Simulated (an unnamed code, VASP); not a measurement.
# Cross-check of HfS2 between VASP and the unnamed code, part 2 of 2

Aim: how closely do two programs agree when they are given the same cell, functional and k mesh? The cell is taken from a series of runs on this material, whose earlier steps may have relaxed, scaled, displaced or heated it; both programs get it as it stands.

VASP 6.6.1 and the unnamed code.

So far: The structure; the unnamed code: zone-centre phonons, PBE with D3(BJ).

## (3) VASP: zone-centre phonons, PBE with D3(BJ)

Level of this step: PBE with D3(BJ); plane waves and PAW (S, Hf_pv) (VASP).

The same cell, functional and mesh now go to VASP, with its own data sets.

Lines of VASP's logs that name or quote its potential files are left out.

File INCAR:

```
SYSTEM = HfS2
PREC = Accurate
ENCUT = 500
EDIFF = 1E-08
NELM = 120
ISMEAR = 0
SIGMA = 0.01
LREAL = .FALSE.
ALGO = Normal
GGA = PE
IVDW = 12
NBANDS = 17
LASPH = .TRUE.
LORBIT = 11
LWAVE = .FALSE.
LCHARG = .FALSE.
ISIF = 2
IBRION = 6
NFREE = 2
POTIM = 0.015
NSW = 1
GGA_COMPAT = .FALSE.
EFERMI = MIDGAP
KPAR = 2
```

File POSCAR:

```
HfS2
1.0
    3.6041472058      0.0000000000      0.0000000000
   -1.8020736029      3.1212830392      0.0000000000
    0.0000000000      0.0000000000      5.8257957806
S Hf
2 1
Direct
    0.6666666666      0.3333333334      0.7495415434
    0.3333333334      0.6666666666      0.2504584566
    0.0000000000      0.0000000000      0.0000000000
```

File KPOINTS:

```
Automatic mesh
0
Gamma
12 12 8
0 0 0
```

Potentials, in the order of the species: S and Hf_pv (PBE family, release 64).

Launch:

```sh
> mpirun -np 2 vasp_std
```

Numbers of over 12 decimals in the logs are rounded to 6 here.

What it wrote:

```text
[banner, memory and clock lines left out]
running    2 mpi-ranks, on    1 nodes
 distrk:  each k-point on    1 cores,    2 groups
 distr:  one band on    1 cores,    1 groups

 POSCAR found type information on POSCAR S Hf
 POSCAR found :  2 types and       3 ions
 LDA part: xc-table for (Slater+PW92), standard interpolation
 POSCAR, INCAR and KPOINTS ok, starting setup
 FFT: planning ... GRIDC
 FFT: planning ... GRID_SOFT
 FFT: planning ... GRID
 WAVECAR not read
 entering main loop
       N       E                     dE             d eps       ncg     rms          rms(c)
DAV:   1     0.879312195497E+02    0.87931E+02   -0.10799E+04  4478   0.112E+03
DAV:   2    -0.196936212264E+02   -0.10762E+03   -0.10472E+03  5925   0.236E+02
DAV:   3    -0.245879684473E+02   -0.48943E+01   -0.48819E+01  6042   0.447E+01
DAV:   4    -0.246438740039E+02   -0.55906E-01   -0.55879E-01  6115   0.556E+00
DAV:   5    -0.246450190013E+02   -0.11450E-02   -0.11447E-02  6324   0.737E-01    0.499E+01
DAV:   6    -0.229723782180E+02    0.16726E+01   -0.46846E+00  5141   0.105E+01    0.371E+01
DAV:   7    -0.229308816838E+02    0.41497E-01   -0.16353E+00  6052   0.745E+00    0.340E+00
DAV:   8    -0.228778107493E+02    0.53071E-01   -0.24062E-01  5420   0.286E+00    0.180E+00
DAV:   9    -0.228741467197E+02    0.36640E-02   -0.28676E-02  5867   0.998E-01    0.663E-01
DAV:  10    -0.228742922493E+02   -0.14553E-03   -0.30744E-03  5631   0.302E-01    0.338E-01
DAV:  11    -0.228743587152E+02   -0.66466E-04   -0.16315E-04  5997   0.869E-02    0.217E-01
DAV:  12    -0.228743482868E+02    0.10428E-04   -0.44071E-05  5467   0.358E-02    0.287E-02
DAV:  13    -0.228743502286E+02   -0.19419E-05   -0.57146E-06  5910   0.142E-02    0.497E-03
DAV:  14    -0.228743504252E+02   -0.19658E-06   -0.49520E-07  5839   0.423E-03    0.398E-03
DAV:  15    -0.228743504654E+02   -0.40194E-07   -0.39365E-08  6077   0.110E-03    0.160E-03
DAV:  16    -0.228743504971E+02   -0.31668E-07   -0.23443E-08  4966   0.860E-04    0.644E-04
DAV:  17    -0.228743504843E+02    0.12812E-07   -0.75549E-10  3214   0.159E-04    0.738E-04
DAV:  18    -0.228743504810E+02    0.32317E-08   -0.28702E-10  2681   0.923E-05
   1 F= -.23886123E+02 E0= -.23886123E+02  d E =0.000000E+00
[... from here on, the cycles between the ionic steps are left out ...]
   2 F= -.23885584E+02 E0= -.23885584E+02  d E =0.000000E+00
   3 F= -.23885584E+02 E0= -.23885584E+02  d E =0.000000E+00
   4 F= -.23885970E+02 E0= -.23885970E+02  d E =0.000000E+00
   5 F= -.23883924E+02 E0= -.23883924E+02  d E =0.000000E+00
   6 F= -.23885696E+02 E0= -.23885696E+02  d E =0.000000E+00
   7 F= -.23885696E+02 E0= -.23885696E+02  d E =0.000000E+00
   8 F= -.23884306E+02 E0= -.23884306E+02  d E =0.000000E+00
 Finite differences progress:
  Degree of freedom:   4/  4
  Displacement:        1/  2
  Total:               7/  8
 bond charge predicted
       N       E                     dE             d eps       ncg     rms          rms(c)
DAV:   1    -0.228598507028E+02    0.12681E-01   -0.25974E+00  4464   0.125E+01    0.963E-01
DAV:   2    -0.228726047906E+02   -0.12754E-01   -0.14999E-01  5424   0.267E+00    0.427E-01
DAV:   3    -0.228726367251E+02   -0.31934E-04   -0.22519E-03  5929   0.393E-01    0.240E-01
DAV:   4    -0.228725408564E+02    0.95869E-04   -0.31918E-04  6235   0.104E-01    0.133E-01
DAV:   5    -0.228725288744E+02    0.11982E-04   -0.10752E-04  5619   0.733E-02    0.692E-02
DAV:   6    -0.228725305651E+02   -0.16906E-05   -0.91163E-06  6108   0.215E-02    0.393E-02
DAV:   7    -0.228725316050E+02   -0.10399E-05   -0.10156E-05  4843   0.164E-02    0.168E-02
DAV:   8    -0.228725312010E+02    0.40398E-06   -0.14479E-06  4925   0.683E-03    0.813E-03
DAV:   9    -0.228725312136E+02   -0.12626E-07   -0.34582E-07  5619   0.308E-03    0.274E-03
DAV:  10    -0.228725312223E+02   -0.87261E-08   -0.11102E-08  3831   0.692E-04
   9 F= -.23884306E+02 E0= -.23884306E+02  d E =0.000000E+00
 Finite differences progress:
  Degree of freedom:   4/  4
  Displacement:        2/  2
  Total:               8/  8
```

Parts of OUTCAR (step 3):

```text
ion  position               nearest neighbor table
   1  0.667  0.333  0.750-   3 2.54   3 2.54   3 2.54
   2  0.333  0.667  0.250-   3 2.54   3 2.54   3 2.54
   3  0.000  0.000  0.000-   2 2.54   1 2.54   1 2.54   2 2.54   1 2.54   2 2.54

  LATTYP: Found a hexagonal cell.
 ALAT       =     3.6041472058
 C/A-ratio  =     1.6164144936

 Subroutine GETGRP returns: Found 12 space group operations
 (whereof 12 operations were pure point group operations)

The static configuration has the point symmetry D_3d.

 Found    131 irreducible k-points:

   k-points           NKPTS =    131   k-points in BZ     NKDIM =    131   number of bands    NBANDS=     17

   dimension x,y,z NGX =    28 NGY =   28 NGZ =   42
   dimension x,y,z NGXF=    56 NGYF=   56 NGZF=   84

   ENCUT  =  500.0 eV  36.75 Ry    6.06 a.u.   6.57  6.57 10.62*2*pi/ulx,y,z

   NELECT =      22.0000    total number of electrons

 k-points in reciprocal lattice and weights: Automatic mesh
   0.00000000  0.00000000  0.00000000       0.001
   0.08333333 -0.00000000  0.00000000       0.005
   0.16666667 -0.00000000  0.00000000       0.005
   0.25000000 -0.00000000  0.00000000       0.005
   0.33333333 -0.00000000  0.00000000       0.005
   0.41666667 -0.00000000  0.00000000       0.005
   0.50000000 -0.00000000  0.00000000       0.003
   0.08333333  0.08333333  0.00000000       0.005
   0.16666667  0.08333333  0.00000000       0.010
[...]
0.33333333  0.25000000  0.50000000       0.010
   0.33333333  0.33333333  0.50000000       0.002

 Edisp (eV)   -1.01177

 average (electrostatic) potential at core
       1 -87.0515       2 -86.9818       3 -39.0040

 E-fermi :   4.0265

 k-point     1 :       0.0000    0.0000    0.0000
  band No.  band energies     occupation
    ...
      7       0.7685      2.00000
      8       0.7685      2.00000
      9       3.4545      2.00000
     10       3.4545      2.00000
     11       3.5599      2.00000
     12       5.5026      0.00000
     13       5.5026      0.00000
     14       6.0336      0.00000
     15       8.8333      0.00000
     16       8.8334      0.00000
    ...

 k-point     2 :       0.0833   -0.0000    0.0000
  band No.  band energies     occupation
    ...
      7       0.6651      2.00000
      8       0.8112      2.00000
      9       2.9132      2.00000
     10       3.2433      2.00000
     11       3.5621      2.00000
     12       5.5225      0.00000
     13       5.7505      0.00000
     14       6.1606      0.00000
     15       8.5464      0.00000
     16       8.8272      0.00000
    ...

 k-point     3 :       0.1667   -0.0000    0.0000
  band No.  band energies     occupation
    ...
      7       0.4528      2.00000
      8       0.9184      2.00000
      9       1.8408      2.00000
     10       2.8345      2.00000
     11       3.4178      2.00000
     12       5.3462      0.00000
     13       6.2476      0.00000
     14       6.5032      0.00000
     15       8.5802      0.00000
     16       8.8941      0.00000
    ...

 Edisp (eV)   -1.01177

  Total      -0.25232    -0.25232    -0.37791     0.00000     0.00000    -0.00000
  in kB      -6.16838    -6.16838    -9.23871     0.00000     0.00000    -0.00000
  external pressure =       -7.19 kB  Pullay stress =        0.00 kB

  energy-cutoff  :      500.00
  volume of cell :       65.54
      direct lattice vectors                 reciprocal lattice vectors
     3.604147206  0.000000000  0.000000000     0.277458146  0.160190535  0.000000000
    -1.802073603  3.121283039  0.000000000     0.000000000  0.320381070  0.000000000
     0.000000000  0.000000000  5.825795781     0.000000000  0.000000000  0.171650370

 POSITION                                       TOTAL-FORCE (eV/Angst)
 -----------------------------------------------------------------------------------
      1.80207      1.04043      4.36668         0.000000      0.000000     -0.053965
      0.00000      2.08086      1.45912         0.000000     -0.000000     -0.188625
      0.00000      0.00000     -0.01500        -0.000000      0.000000      0.242590
 -----------------------------------------------------------------------------------
    total drift:                                0.000001      0.000000     -0.000048

  FREE ENERGIE OF THE ION-ELECTRON SYSTEM (eV)
  ---------------------------------------------------
  free  energy   TOTEN  =       -23.8843059363 eV

  energy  without entropy=      -23.8843059363  energy(sigma->0) =      -23.88430594

 Eigenvectors and eigenvalues of the dynamical matrix
 ----------------------------------------------------

   1 f  =    9.886359 THz    62.117825 2PiTHz  329.773438 cm-1    40.886677 meV
             X         Y         Z           dx          dy          dz
      1.802074  1.040428  4.366676    -0.000000   -0.000000   -0.707107
      0.000000  2.080855  1.459120    -0.000000    0.000000    0.707107
      0.000000  0.000000  0.000000     0.000000    0.000000    0.000000

   2 f  =    9.152622 THz    57.507618 2PiTHz  305.298596 cm-1    37.852185 meV
             X         Y         Z           dx          dy          dz
      1.802074  1.040428  4.366676    -0.000000    0.000000    0.606505
      0.000000  2.080855  1.459120     0.000000    0.000000    0.606505
      0.000000  0.000000  0.000000    -0.000000   -0.000000   -0.514104

   3 f  =    7.653489 THz    48.088289 2PiTHz  255.292908 cm-1    31.652272 meV
             X         Y         Z           dx          dy          dz
      1.802074  1.040428  4.366676     0.707107    0.000009    0.000000
      0.000000  2.080855  1.459120    -0.707107   -0.000009   -0.000000
      0.000000  0.000000  0.000000    -0.000000    0.000000    0.000000

   4 f  =    7.653489 THz    48.088289 2PiTHz  255.292908 cm-1    31.652272 meV
             X         Y         Z           dx          dy          dz
      1.802074  1.040428  4.366676    -0.000009    0.707107   -0.000000
      0.000000  2.080855  1.459120     0.000009   -0.707107    0.000000
      0.000000  0.000000  0.000000     0.000000   -0.000000    0.000000

   5 f  =    4.436474 THz    27.875190 2PiTHz  147.984852 cm-1    18.347775 meV
             X         Y         Z           dx          dy          dz
      1.802074  1.040428  4.366676    -0.606397    0.000000    0.000000
      0.000000  2.080855  1.459120    -0.606397    0.000000   -0.000000
      0.000000  0.000000  0.000000     0.514358   -0.000000    0.000000

   6 f  =    4.436474 THz    27.875190 2PiTHz  147.984852 cm-1    18.347775 meV
             X         Y         Z           dx          dy          dz
      1.802074  1.040428  4.366676    -0.000000   -0.606397   -0.000000
      0.000000  2.080855  1.459120     0.000000   -0.606397   -0.000000
      0.000000  0.000000  0.000000     0.000000    0.514358   -0.000000

   7 f/i=    0.000273 THz     0.001718 2PiTHz    0.009119 cm-1     0.001131 meV
             X         Y         Z           dx          dy          dz
      1.802074  1.040428  4.366676    -0.000000    0.000000   -0.363526
      0.000000  2.080855  1.459120     0.000000    0.000000   -0.363526
      0.000000  0.000000  0.000000    -0.000000    0.000000   -0.857728

   8 f/i=    0.001186 THz     0.007449 2PiTHz    0.039546 cm-1     0.004903 meV
             X         Y         Z           dx          dy          dz
      1.802074  1.040428  4.366676    -0.000000    0.363706    0.000000
      0.000000  2.080855  1.459120     0.000000    0.363706    0.000000
      0.000000  0.000000  0.000000    -0.000000    0.857575    0.000000

   9 f/i=    0.001186 THz     0.007449 2PiTHz    0.039546 cm-1     0.004903 meV
             X         Y         Z           dx          dy          dz
      1.802074  1.040428  4.366676     0.363706    0.000000    0.000000
      0.000000  2.080855  1.459120     0.363706    0.000000   -0.000000
      0.000000  0.000000  0.000000     0.857575   -0.000000    0.000000

 ELASTIC MODULI CONTR FROM IONIC RELAXATION (kBar)
 Direction    XX          YY          ZZ          XY          YZ          ZX
 --------------------------------------------------------------------------------
 XX        -456.6933   -300.3431   -626.9012      0.0000    239.0705     -0.0000
 YY        -300.3431   -456.6933   -626.9012      0.0000   -239.0705     -0.0000
 ZZ        -626.9012   -626.9012  -1038.2727      0.0000      0.0000     -0.0000
 XY           0.0000      0.0000      0.0000    -78.1751     -0.0000    239.0703
 YZ         239.0705   -239.0705      0.0000     -0.0000   -731.1112      0.0000
 ZX          -0.0000     -0.0000     -0.0000    239.0703      0.0000   -731.1100
 --------------------------------------------------------------------------------

 total charge
# of ion       s       p       d       tot
------------------------------------------
    1        1.343   2.428   0.000   3.772
    2        1.343   2.428   0.000   3.772
    3        0.312   6.532   1.447   8.291
--------------------------------------------------
tot          2.998  11.389   1.447  15.834

[... 3 further parts left out ...]
```

CONTCAR:

```
HfS2
   1.00000000000000
     3.6041472057999999    0.0000000000000000    0.0000000000000000
    -1.8020736029000000    3.1212830392000002    0.0000000000000000
     0.0000000000000000    0.0000000000000000    5.8257957806000000
  S               Hf
     2     1
Direct
     0.6666666666000012    0.3333333333999988    0.7495415433999995
     0.3333333333999988    0.6666666666000012    0.2504584566000005
     0.0000000000000000    0.0000000000000000   -0.0025747555466929
```

Harder data sets than Hf_pv exist (the GW ones), and pressures, volumes and forces can shift noticeably with them.

Levels, forces or a CONTCAR printed for this step are those of its last displaced cell, not of the structure at rest.

## (4) Comparison

Known differences besides the potentials themselves: fixed occupations in the unnamed code, narrow Gaussian smearing in VASP; the data sets hold 38 valence electrons in the unnamed code (on its PAW soft_1 files) and 22 in VASP; the cutoff is 420 eV in the unnamed code and 500 eV in VASP; the unnamed code takes the dispersion share of the force constants at frozen C6 weights, VASP differentiates the full forces; VASP uses finite displacements, the unnamed code perturbation theory. Total energies have different zeros and are not compared.

Both answers:

| quantity | unnamed code | VASP | difference |
| --- | --- | --- | --- |
| optical mode 1 to 2 (cm⁻¹) | 150.1 | 148.0 | +1.44 % |
| optical mode 3 to 4 (cm⁻¹) | 256.2 | 255.3 | +0.34 % |
| optical mode 5 (cm⁻¹) | 305.0 | 305.3 | -0.11 % |
| optical mode 6 (cm⁻¹) | 329.7 | 329.8 | -0.02 % |

Modes are paired by rising frequency, not by their patterns, so a pair may set unlike modes beside each other; they are those without the splitting of longitudinal modes.

## (5) Summary of results

```json
{
  "r.m.s. difference of the optical zone-centre modes, each program's sorted by frequency (zone-centre phonons, PBE with D3(BJ))": "1.3 cm⁻¹",
  "difference in optical mode 1 to 2 (zone-centre phonons, PBE with D3(BJ))": "+1.4 %"
}
```

The r.m.s. difference of the optical zone-centre modes, each program's sorted by frequency is 1.3 cm⁻¹ (zone-centre phonons, PBE with D3(BJ)). The data sets hold unlike numbers of valence electrons (38 in the unnamed code and 22 in VASP), so part of the differences may come from the potentials. Among the rows given in per cent, the largest difference of the zone-centre phonons, PBE with D3(BJ) pair is in optical mode 1 to 2, +1.4 %. How closely two codes agree says nothing of how well the functional describes the real material.

[Lines on the potential files, build, host, timing and source positions are cut from VASP's logs without a mark.]

[Logs are printed without paths, hosts, clocks, repeated set-up lines and the standing remarks that a program may print on its own settings, such as how far it seeks lower states.]

[Hosts, paths, dates, database ids (printed as entryN), source tags and the programs' standing remarks are cut or masked in the printed files.]

[VASP runs that did not converge can be left out without a line of their own.]
